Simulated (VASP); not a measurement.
## SrZn2Ge2: cell size and functional

How much does the relaxed cell of SrZn2Ge2 depend on the functional? The starting structure is a cell with measured lattice constants from the literature and the atomic positions of a computed structure of the Materials Project. The first relaxation on each setting starts from this cell expanded by 3 % in volume.

Method: Kohn-Sham DFT with plane waves and PAW; PBEsol, LDA, PBE, PBEsol + D3(BJ), r2SCAN and r2SCAN + rVV10, in VASP 6.6.1.

### Step 1. The structure

Symmetry: I4/mmm, No. 139, tetragonal system. The conventional cell has a = 4.391 Å, b = 4.391 Å, c = 10.632 Å, α = 90.00°, β = 90.00°, γ = 90.00°. Sr has 8 Ge at 3.36 Å and 8 Zn at 3.45 Å nearest. Ge has 1 Ge at 2.56 Å and 4 Zn at 2.59 Å and 4 Sr at 3.36 Å nearest. Nearest to Zn lie 4 Ge at 2.59 Å and 4 Zn at 3.10 Å and 4 Sr at 3.45 Å. Farther neighbours are not listed.

Coordinates:

```
Sr Ge Zn
1.0
    -4.39100    0.00000    0.00000
     0.00000    4.39100    0.00000
     2.19550   -2.19550   -5.31600
Sr Ge Zn
1 2 2
Direct
  0.00000 0.00000 0.00000
  0.62041 0.62041 0.24083
  0.37959 0.37959 0.75917
  0.75000 0.25000 0.50000
  0.25000 0.75000 0.50000
```

### Step 2. Relaxation with PBEsol

PBEsol restores the gradient expansion of exchange and is tuned for the cells of solids. This run starts from the cell of an earlier relaxation, which isn't shown; the restart sets up the plane waves anew.

File INCAR:

```
SYSTEM = SrZn2Ge2
PREC = Accurate
ENCUT = 450
EDIFF = 1E-06
NELM = 100
ISMEAR = 1
SIGMA = 0.15
LREAL = .FALSE.
ALGO = Normal
GGA = PS
NBANDS = 38
LORBIT = 11
LWAVE = .FALSE.
LCHARG = .FALSE.
KPAR = 8
IBRION = 2
NSW = 50
ISIF = 3
EDIFFG = -0.006
```

File POSCAR:

```
SrZn2Ge2
1.0
   -4.3477974351      0.0000000000      0.0000000000
    0.0000000000      4.3477974351      0.0000000000
    2.1738987176     -2.1738987176     -5.2381795446
Sr Ge Zn
1 2 2
Direct
    0.0000000000      0.0000000000      0.0000000000
    0.6203593101      0.6203593101      0.2407186203
    0.3796406899      0.3796406899      0.7592813797
    0.7500000000      0.2500000000      0.5000000000
    0.2500000000      0.7500000000      0.5000000000
```

File KPOINTS:

```
Automatic mesh
0
Gamma
8 8 8
0 0 0
```

Potentials, in the order of the species: Sr_sv, Ge_d and Zn (PBE family, release 64).

The run is started by

```sh
$ mpirun -np 8 vasp_std
```

Log:

```text
[banner, memory and clock lines left out]
running    8 mpi-ranks, on    1 nodes
 distrk:  each k-point on    1 cores,    8 groups
 distr:  one band on    1 cores,    1 groups

 POSCAR found type information on POSCAR SrGeZn
 POSCAR found :  3 types and       5 ions
|                                                                             |
|           W    W    AA    RRRRR   N    N  II  N    N   GGGG   !!!           |
|           W    W   A  A   R    R  NN   N  II  NN   N  G    G  !!!           |
|           W    W  A    A  R    R  N N  N  II  N N  N  G       !!!           |
|           W WW W  AAAAAA  RRRRR   N  N N  II  N  N N  G  GGG   !            |
|           WW  WW  A    A  R   R   N   NN  II  N   NN  G    G                |
|           W    W  A    A  R    R  N    N  II  N    N   GGGG   !!!           |
|                                                                             |
|     For optimal performance we recommend to set                             |
|       NCORE = 2 up to number-of-cores-per-socket                            |
|     NCORE specifies how many cores store one orbital (NPAR=cpu/NCORE).      |
|     This setting can greatly improve the performance of VASP for DFT.       |
|     The default, NCORE=1 might be grossly inefficient on modern             |
|     multi-core architectures or massively parallel machines. Do your        |
|     Unfortunately you need to use the default for GW and RPA                |
|     calculations (for HF NCORE is supported but not extensively tested      |
|     yet).                                                                   |
|                                                                             |

|                                                                             |
|               ----> ADVICE to this user running VASP <----                  |
|                                                                             |
|     You enforced a specific xc type in the INCAR file but a different       |
|     [... a line on the potential file left out ...]
|     I HOPE YOU KNOW WHAT YOU ARE DOING!                                     |
|                                                                             |

 LDA part: xc-table for (Slater+PW92), standard interpolation
 POSCAR, INCAR and KPOINTS ok, starting setup
 FFT: planning ... GRIDC
 FFT: planning ... GRID_SOFT
 FFT: planning ... GRID
 WAVECAR not read
 entering main loop
       N       E                     dE             d eps       ncg     rms          rms(c)
DAV:   1     0.559297738825E+03    0.55930E+03   -0.27588E+04  5148   0.332E+03
DAV:   2     0.736513146228E+02   -0.48565E+03   -0.46856E+03  4484   0.783E+02
DAV:   3    -0.128940435263E+02   -0.86545E+02   -0.85274E+02  4832   0.205E+02
DAV:   4    -0.175808277142E+02   -0.46868E+01   -0.46544E+01  5822   0.519E+01
DAV:   5    -0.177625576702E+02   -0.18173E+00   -0.18142E+00  6834   0.920E+00    0.192E+01
DAV:   6    -0.169054269605E+02    0.85713E+00   -0.43827E+00  6232   0.309E+01    0.108E+01
DAV:   7    -0.168560804888E+02    0.49346E-01   -0.10516E+00  5538   0.103E+01    0.386E+00
DAV:   8    -0.168447135048E+02    0.11367E-01   -0.90315E-02  6326   0.314E+00    0.714E-01
DAV:   9    -0.168433436928E+02    0.13698E-02   -0.11873E-02  6270   0.670E-01    0.172E-01
DAV:  10    -0.168432895169E+02    0.54176E-04   -0.15836E-03  5788   0.295E-01    0.763E-02
DAV:  11    -0.168432995868E+02   -0.10070E-04   -0.20361E-04  5728   0.115E-01    0.183E-02
DAV:  12    -0.168433019974E+02   -0.24105E-05   -0.19272E-05  5336   0.356E-02    0.846E-03
DAV:  13    -0.168433025879E+02   -0.59052E-06   -0.32282E-06  4982   0.170E-02
   1 F= -.16843303E+02 E0= -.16843358E+02  d E =-.168433E+02
[...]
2 F= -.16843341E+02 E0= -.16843403E+02  d E =-.379181E-04
[...]
3 F= -.16843320E+02 E0= -.16843377E+02  d E =-.176362E-04
[...]
4 F= -.16843333E+02 E0= -.16843393E+02  d E =-.308511E-04
[...]
5 F= -.16843332E+02 E0= -.16843392E+02  d E =-.296282E-04
[...]
6 F= -.16843333E+02 E0= -.16843393E+02  d E =-.305857E-04
 curvature:  -0.01 expect dE=-0.110E-06 dE for cont linesearch -0.957E-07
 ZBRENT: accuracy reached
 trial: gam=-0.20484 g(F)=  0.247E-06 g(S)=  0.163E-04 ort = 0.266E-04 (trialstep = 0.931E+00)
 search vector abs. value=  0.768E-05
 bond charge predicted
       N       E                     dE             d eps       ncg     rms          rms(c)
DAV:   1    -0.168433999647E+02   -0.66576E-04   -0.10405E-03  5398   0.349E-01    0.531E-02
DAV:   2    -0.168433566774E+02    0.43287E-04   -0.16952E-04  5128   0.180E-01    0.250E-02
DAV:   3    -0.168433449771E+02    0.11700E-04   -0.13717E-05  6164   0.427E-02    0.118E-02
DAV:   4    -0.168433420795E+02    0.28976E-05   -0.50688E-06  6352   0.168E-02    0.596E-03
DAV:   5    -0.168433422335E+02   -0.15396E-06   -0.79954E-07  2902   0.813E-03
   7 F= -.16843342E+02 E0= -.16843406E+02  d E =-.905989E-05
 trial-energy change:   -0.000009  1 .order   -0.000007   -0.000010   -0.000004
 step:   1.4348(harm=  1.4348)  dis= 0.00006  next Energy=   -16.843341 (dE=-0.794E-05)
 reached required accuracy - stopping structural energy minimisation
```

Elapsed: 2.2 min, on 8 MPI ranks of AMD EPYC 7R13 (Zen 3), shared host; peak memory 2.5 GiB.

Lines that name or quote the potential files are left out of all logs, and their timing lines are given in words.

From OUTCAR (step 2):

```text
ion  position               nearest neighbor table
   1  0.000  0.000  0.000-   2 3.32   3 3.32   2 3.32   3 3.32   3 3.32   2 3.32   3 3.32   2 3.32
                             4 3.40   5 3.40   5 3.40   4 3.40   5 3.40   4 3.40   5 3.40   4 3.40
   2  0.620  0.620  0.241-   3 2.52   4 2.56   5 2.56   4 2.56   5 2.56   1 3.32   1 3.32   1 3.32
                             1 3.32   1 3.98
   3  0.380  0.380  0.759-   2 2.52   4 2.56   5 2.56   5 2.56   4 2.56   1 3.32   1 3.32   1 3.32
                             1 3.32   1 3.98
   4  0.750  0.250  0.500-   2 2.56   3 2.56   3 2.56   2 2.56   1 3.40   1 3.40   1 3.40   1 3.40

  LATTYP: Found a body centered tetragonal cell.
 ALAT       =     4.3477974351
 C/A-ratio  =     2.4095784695

 Subroutine GETGRP returns: Found 16 space group operations
 (whereof 16 operations were pure point group operations)

The static configuration has the point symmetry D_4h.

 Found     59 irreducible k-points:

   k-points           NKPTS =     59   k-points in BZ     NKDIM =     59   number of bands    NBANDS=     38

   dimension x,y,z NGX =    30 NGY =   30 NGZ =   42
   dimension x,y,z NGXF=    60 NGYF=   60 NGZF=   84

   ENCUT  =  450.0 eV  33.07 Ry    5.75 a.u.   7.52  7.52 10.51*2*pi/ulx,y,z

   NELECT =      62.0000    total number of electrons

 k-points in reciprocal lattice and weights: Automatic mesh
   0.00000000  0.00000000  0.00000000       0.002
   0.12500000  0.00000000  0.00000000       0.016
   0.25000000  0.00000000  0.00000000       0.016
   0.37500000  0.00000000 -0.00000000       0.016
   0.50000000  0.00000000  0.00000000       0.008
   0.12500000  0.12500000  0.00000000       0.016
   0.25000000  0.12500000  0.00000000       0.031
   0.37500000  0.12500000  0.00000000       0.031
   0.50000000  0.12500000  0.00000000       0.031
[...]
0.12500000  0.12500000  0.37500000       0.008
   0.00000000  0.00000000  0.50000000       0.002

 average (electrostatic) potential at core
       1 -36.6245       2 -74.2328       3 -74.2328       4 -35.1736       5 -35.1736

 E-fermi :   4.7029

 k-point     1 :       0.0000    0.0000    0.0000
  band No.  band energies     occupation
    ...
     29       2.2088      2.00000
     30       4.2309      2.00008
     31       4.2791      2.00048
     32       4.2791      2.00048
     33       4.6066      1.87596
     34       6.1476     -0.00000
     35       6.8842     -0.00000
     36       8.3073      0.00000
     37       9.3550      0.00000
     38      10.2292      0.00000

 k-point     2 :       0.1250    0.0000    0.0000
  band No.  band energies     occupation
    ...
     27      -0.5021      2.00000
     28       1.5212      2.00000
     29       2.3402      2.00000
     30       3.3385      2.00000
     31       4.1224      2.00000
     32       4.7689      0.32936
     33       5.4772     -0.00000
     34       6.3028     -0.00000
     35       7.6915     -0.00000
     36       8.6433      0.00000
    ...

 k-point     3 :       0.2500    0.0000    0.0000
  band No.  band energies     occupation
    ...
     27      -0.2816      2.00000
     28       0.6701      2.00000
     29       2.6283      2.00000
     30       2.6728      2.00000
     31       3.9230      2.00000
     32       5.0946     -0.00138
     33       6.1730     -0.00000
     34       7.2834     -0.00000
     35       8.3217      0.00000
     36       8.7039      0.00000
    ...

  Total        0.0173318      0.0173318     -0.0124099      0.0000000     -0.0000000      0.0000000
  in kB        0.2807004      0.2807004     -0.2009876      0.0000000     -0.0000000      0.0000000
  external PRESSURE =       0.1201378 kB  Pullay stress =       0.0000000 kB

  energy-cutoff  :      450.00
  volume of cell :       98.93
      direct lattice vectors                 reciprocal lattice vectors
    -4.347148887  0.000000000 -0.000000000    -0.230035829 -0.000000000 -0.095514292
    -0.000000000  4.347148887 -0.000000000     0.000000000  0.230035829 -0.095514292
     2.173574444 -2.173574444 -5.234818686     0.000000000 -0.000000000 -0.191028584

 POSITION                                       TOTAL-FORCE (eV/Angst)
 -----------------------------------------------------------------------------------
     -4.34715      0.00000     -0.00000        -0.000000      0.000000     -0.000000
     -2.17357      2.17357     -1.26027         0.000000     -0.000000     -0.002836
     -0.00000      0.00000     -3.97455        -0.000000      0.000000      0.002836
     -2.17357     -0.00000     -2.61741         0.000000     -0.000000     -0.000000
      0.00000      2.17357     -2.61741        -0.000000     -0.000000      0.000000
 -----------------------------------------------------------------------------------
    total drift:                               -0.000000      0.000000      0.000000

  FREE ENERGIE OF THE ION-ELECTRON SYSTEM (eV)
  ---------------------------------------------------
  free  energy   TOTEN  =       -16.8433422335 eV

  energy  without entropy=      -16.8435340614  energy(sigma->0) =      -16.84340618

 reached required accuracy - stopping structural energy minimisation

 total charge
# of ion       s       p       d       tot
------------------------------------------
    1        2.008   5.736   0.258   8.002
    2        1.130   1.262  10.009  12.401
    3        1.130   1.262  10.009  12.401
    4        0.604   0.478   9.728  10.810
    5        0.604   0.478   9.728  10.810
--------------------------------------------------
tot          5.475   9.216  39.733  54.424

[... 3 further parts left out ...]
```

The PAW data sets were made with PBE, which is usual practice but a small mismatch for other functionals. The run keeps the 16 symmetry operations of its start, so it cannot find a distortion of lower symmetry.

With PBEsol the relaxed cell holds 19.785 Å³ an atom, -3.48 % against the measured cell, with a = 4.347 Å and c = 10.470 Å.

### Step 3. Relaxation with LDA

LDA, the lowest rung, knows the local density alone. This run starts from the cell of an earlier relaxation, which isn't shown; the restart sets up the plane waves anew.

INCAR, as its differences from that of step 2:

```diff
@@ -9,3 +9,3 @@
 ALGO = Normal
-GGA = PS
+GGA = CA
 NBANDS = 38
```

File POSCAR:

```
SrZn2Ge2
1.0
   -4.3035182353      0.0000000000      0.0000000000
    0.0000000000      4.3035182353      0.0000000000
    2.1517591177     -2.1517591177     -5.1507185222
Sr Ge Zn
1 2 2
Direct
    0.0000000000      0.0000000000      0.0000000000
    0.6207718093      0.6207718093      0.2415436186
    0.3792281907      0.3792281907      0.7584563814
    0.7500000000      0.2500000000      0.5000000000
    0.2500000000      0.7500000000      0.5000000000
```

KPOINTS is that of step 2.

The projector-augmented-wave data sets are Sr_sv, Ge_d and Zn (LDA family, release 64).

The run is started by

```sh
$ mpirun -np 8 vasp_std
```

Log:

```text
[banner, memory and clock lines left out]
running    8 mpi-ranks, on    1 nodes
[...]
[... a notice as in an earlier step ...]

 LDA part: xc-table for (Slater(with rela. corr.)+CA(PZ))
 , standard interpolation
 POSCAR, INCAR and KPOINTS ok, starting setup
[...]
entering main loop
       N       E                     dE             d eps       ncg     rms          rms(c)
DAV:   1     0.556680782507E+03    0.55668E+03   -0.27734E+04  5142   0.332E+03
DAV:   2     0.714198420864E+02   -0.48526E+03   -0.46802E+03  4484   0.776E+02
DAV:   3    -0.143104860466E+02   -0.85730E+02   -0.84543E+02  4886   0.205E+02
DAV:   4    -0.188490257296E+02   -0.45385E+01   -0.45100E+01  5808   0.511E+01
[...]
DAV:  11    -0.181234815610E+02   -0.34435E-05   -0.21809E-04  5742   0.132E-01    0.190E-02
DAV:  12    -0.181234832987E+02   -0.17377E-05   -0.20938E-05  5452   0.416E-02    0.847E-03
DAV:  13    -0.181234831658E+02    0.13290E-06   -0.36621E-06  4918   0.190E-02
   1 F= -.18123483E+02 E0= -.18123804E+02  d E =-.181235E+02
[...]
N       E                     dE             d eps       ncg     rms          rms(c)
DAV:   1    -0.181254026012E+02   -0.19193E-02   -0.26600E-02  5162   0.215E+00    0.302E-01
DAV:   2    -0.181238975487E+02    0.15051E-02   -0.52905E-03  5272   0.109E+00    0.119E-01
DAV:   3    -0.181236162873E+02    0.28126E-03   -0.33436E-04  6584   0.218E-01    0.571E-02
DAV:   4    -0.181235392033E+02    0.77084E-04   -0.12213E-04  7112   0.758E-02    0.323E-02
DAV:   5    -0.181235377343E+02    0.14690E-05   -0.10873E-05  5644   0.254E-02    0.230E-02
DAV:   6    -0.181235356862E+02    0.20481E-05   -0.29097E-06  4696   0.173E-02    0.331E-03
DAV:   7    -0.181235356998E+02   -0.13635E-07   -0.76810E-07  2850   0.803E-03
   2 F= -.18123536E+02 E0= -.18123858E+02  d E =-.525340E-04
 trial-energy change:   -0.000053  1 .order   -0.000060   -0.000089   -0.000031
 step:   1.5305(harm=  1.5305)  dis= 0.00020  next Energy=   -18.123551 (dE=-0.680E-04)
 reached required accuracy - stopping structural energy minimisation
```

Wall time 64 s (8 MPI ranks); peak memory 2.2 GiB.

From OUTCAR (step 3):

```text
  Total       -0.0189349     -0.0189349     -0.0210637      0.0000000     -0.0000000      0.0000000
  in kB       -0.3185311     -0.3185311     -0.3543418      0.0000000     -0.0000000      0.0000000
  external PRESSURE =      -0.3304680 kB  Pullay stress =       0.0000000 kB

 POSITION                                       TOTAL-FORCE (eV/Angst)
 -----------------------------------------------------------------------------------
     -0.00000      0.00000     -0.00000        -0.000000      0.000000      0.000000
     -2.15058      2.15058     -1.24364        -0.000000      0.000000      0.001736
      0.00000     -0.00000     -3.90452         0.000000     -0.000000     -0.001736
     -2.15058     -0.00000     -2.57408        -0.000000      0.000000      0.000000
      0.00000      2.15058     -2.57408        -0.000000      0.000000     -0.000000
 -----------------------------------------------------------------------------------
    total drift:                               -0.000000      0.000000     -0.000000

  FREE ENERGIE OF THE ION-ELECTRON SYSTEM (eV)
  ---------------------------------------------------
  free  energy   TOTEN  =       -18.1235356998 eV

  energy  without entropy=      -18.1245034993  energy(sigma->0) =      -18.12385830

[... 2 parts as in an earlier step ...]

[... 2 further parts left out ...]
[key lines of the parts left out:]
E-fermi :   4.9241
```

With LDA the relaxed cell holds 19.048 Å³ an atom, -7.08 % against the measured cell, with a = 4.301 Å and c = 10.296 Å. That is -3.73 % from PBEsol.

[end of part 1 of 2]

[Lines on the potential files, build, host, timing and source positions are cut from VASP's logs without a mark.]

[Logs are printed without paths, hosts, clocks, repeated set-up lines and the standing remarks that a program may print on its own settings, such as how far it seeks lower states.]

[Hosts, paths, dates, database ids (printed as entryN), source tags and the programs' standing remarks are cut or masked in the printed files.]
